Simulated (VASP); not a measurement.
Set up this calculation in VASP 6.6.1, as the native input.

```
Task                   : single point
Functional             : r2SCAN
Potentials or basis    : VASP PAW PBE potentials, release 64 (Si)
Cutoff                 : 520 eV
k mesh                 : 10 × 10 × 10
Occupations            : gaussian, width 0.05 eV
Spin                   : no spin polarisation
Dipole correction      : no
Further INCAR settings : ALGO = Normal; EDIFF = 1e-06; NBANDS = 11
```

The system is Si.

```xyz
2
Lattice="0.0000 2.4100 2.7155 2.7155 0.0000 2.7155 2.7155 2.4100 0.0000" Properties=species:S:1:pos:R:3 pbc="T T T"
Si    2.7155    2.4100    2.7155
Si    4.0732    3.6150    4.0732
```

This cell differs from its parent crystal: strain -0.1125 x Voigt [0, 1, 0, 0, 0, 0].

One way to write it, as run:

POSCAR

```
Si
1.0
    0.0000000000      2.4099796250      2.7154700000
    2.7154700000      0.0000000000      2.7154700000
    2.7154700000      2.4099796250      0.0000000000
Si
2
Direct
    0.5000000000      0.5000000000      0.5000000000
    0.7500000000      0.7500000000      0.7500000000
```

INCAR.step1

```
PREC     = Accurate       # precision mode
ENCUT    = 520            # plane-wave cutoff, eV
ISMEAR   = 0              # smearing method
SIGMA    = 0.05           # smearing width, eV
LREAL    = False          # projectors in reciprocal space
LASPH    = True           # aspherical terms in the spheres
NELM     = 60             # most SCF steps
NBANDS   = 11             # bands
GGA      = PE             # functional
ALGO     = Normal         # electronic algorithm
EDIFF    = 1E-4           # SCF threshold, eV
LWAVE    = True           # write WAVECAR
LCHARG   = False          # write CHGCAR
```

INCAR.step2

```
PREC     = Accurate       # precision mode
ENCUT    = 520            # plane-wave cutoff, eV
EDIFF    = 1E-6           # SCF threshold, eV
ISMEAR   = 0              # smearing method
SIGMA    = 0.05           # smearing width, eV
LREAL    = False          # projectors in reciprocal space
LASPH    = True           # aspherical terms in the spheres
NELM     = 60             # most SCF steps
ALGO     = Normal         # electronic algorithm
ISIF     = 2              # what is computed and relaxed
LWAVE    = False          # write WAVECAR
LCHARG   = False          # write CHGCAR
METAGGA  = R2SCAN         # meta-GGA
LMIXTAU  = True         
NBANDS   = 11             # bands
ISTART   = 1
```

KPOINTS

```
regular mesh
0
Gamma
  10 10 10
```

Potentials or basis: VASP PAW PBE potentials, release 64 (Si).

Command:

```bash
$ cat potpaw_PBE.64/Si/POTCAR > POTCAR
$ cp INCAR.step1 INCAR
$ mpirun -np 1 vasp_std > vasp.out
$ cp INCAR.step2 INCAR
$ mpirun -np 1 vasp_std > vasp.out
```

It gave:

- Pressure: 14.7 GPa
- Band gap on the k mesh: zero (band 4 reaches 7.60 eV, above the bottom of band 5 at 6.80 eV)

Caveat: the cell differs from its parent crystal (strain -0.1125 x Voigt [0, 1, 0, 0, 0, 0]); the PAW data sets were made with another functional, which shifts forces and pressure a little.

It took 2.2 min on 1 thread of Intel(R) Xeon(R) Platinum 8259CL CPU @ 2.50GHz (Skylake/Cascade Lake) (shared host), peak memory 0.17 GiB.
